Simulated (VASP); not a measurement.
A run of VASP 6.6.1:

The input INCAR:

```
ALGO     = Fast           # electronic algorithm
EDIFF    = 1E-6           # SCF threshold, eV
ENCUT    = 520            # plane-wave cutoff, eV
GGA      = PE             # functional
ISIF     = 2              # what is computed and relaxed
ISMEAR   = 1              # smearing method
LASPH    = T              # aspherical terms in the spheres
LCHARG   = T              # write CHGCAR
LELF     = T              # ELF
LREAL    = Auto         
LVHAR    = T            
LWAVE    = F              # write WAVECAR
NBANDS   = 98             # bands
NELM     = 100            # most SCF steps
PREC     = Accurate       # precision mode
SIGMA    = 0.15           # smearing width, eV
```

File KPOINTS:

```
k-points
0
Gamma
  2 2 2
```

The input POSCAR:

```
Sb15Au8
1.0
    0.0000000000      6.5955720000      6.5955720000
    6.5955720000      0.0000000000      6.5955720000
    6.5955720000      6.5955720000      0.0000000000
Au Sb
8 15
Direct
    0.0037682858     -0.0106328913     -0.0041441440
    0.0037691196     -0.0106481288      0.5117186955
   -0.0210434364      0.5034810476      0.0091562187
    0.0095375352      0.4982869568      0.4964766513
    0.4937359489     -0.0102773497      0.0086282130
    0.4941829154      0.0223847151      0.4920816572
    0.4959500859      0.5206390742     -0.0208405730
    0.4959981485      0.5206331612      0.5048804713
    0.1146664004      0.1269872423      0.1295419867
    0.4822904670      0.3920543207      0.3131541131
    0.1279578178      0.1368302855      0.6179329101
    0.3659628005      0.3710706213      0.8818273836
    0.1314506915      0.6104537256      0.1329949093
    0.3798344556      0.8774072211      0.3661354163
    0.1314563013      0.6104857168      0.6258387445
    0.3798840343      0.8773902400      0.8773288352
    0.6246878209      0.1302644411      0.1155409265
    0.8616245869      0.3828953728      0.3735818516
    0.6247023761      0.1302674734      0.6302148623
    0.8615561319      0.3829413886      0.8826854593
    0.8754652364      0.8762005782      0.3745391605
    0.6304986891      0.6380837780      0.6160615789
    0.8582921239      0.8603962628      0.8909775377
```

Potentials or basis: VASP PAW PBE potentials, release 64 (Au, Sb).

Launch:

```console
$ cat potpaw_PBE.64/Au/POTCAR potpaw_PBE.64/Sb/POTCAR > POTCAR
$ mpirun -np 1 vasp_std > vasp.out
```

Hardware: 1 thread of Intel(R) Xeon(R) Platinum 8559C (Emerald Rapids) (shared host).

Estimate the wall time of this run.

It took 13 min on 1 thread of Intel(R) Xeon(R) Platinum 8559C (Emerald Rapids), with other jobs on the host, peak memory 0.81 GiB. Counts: scf iterations 15, k points 8.
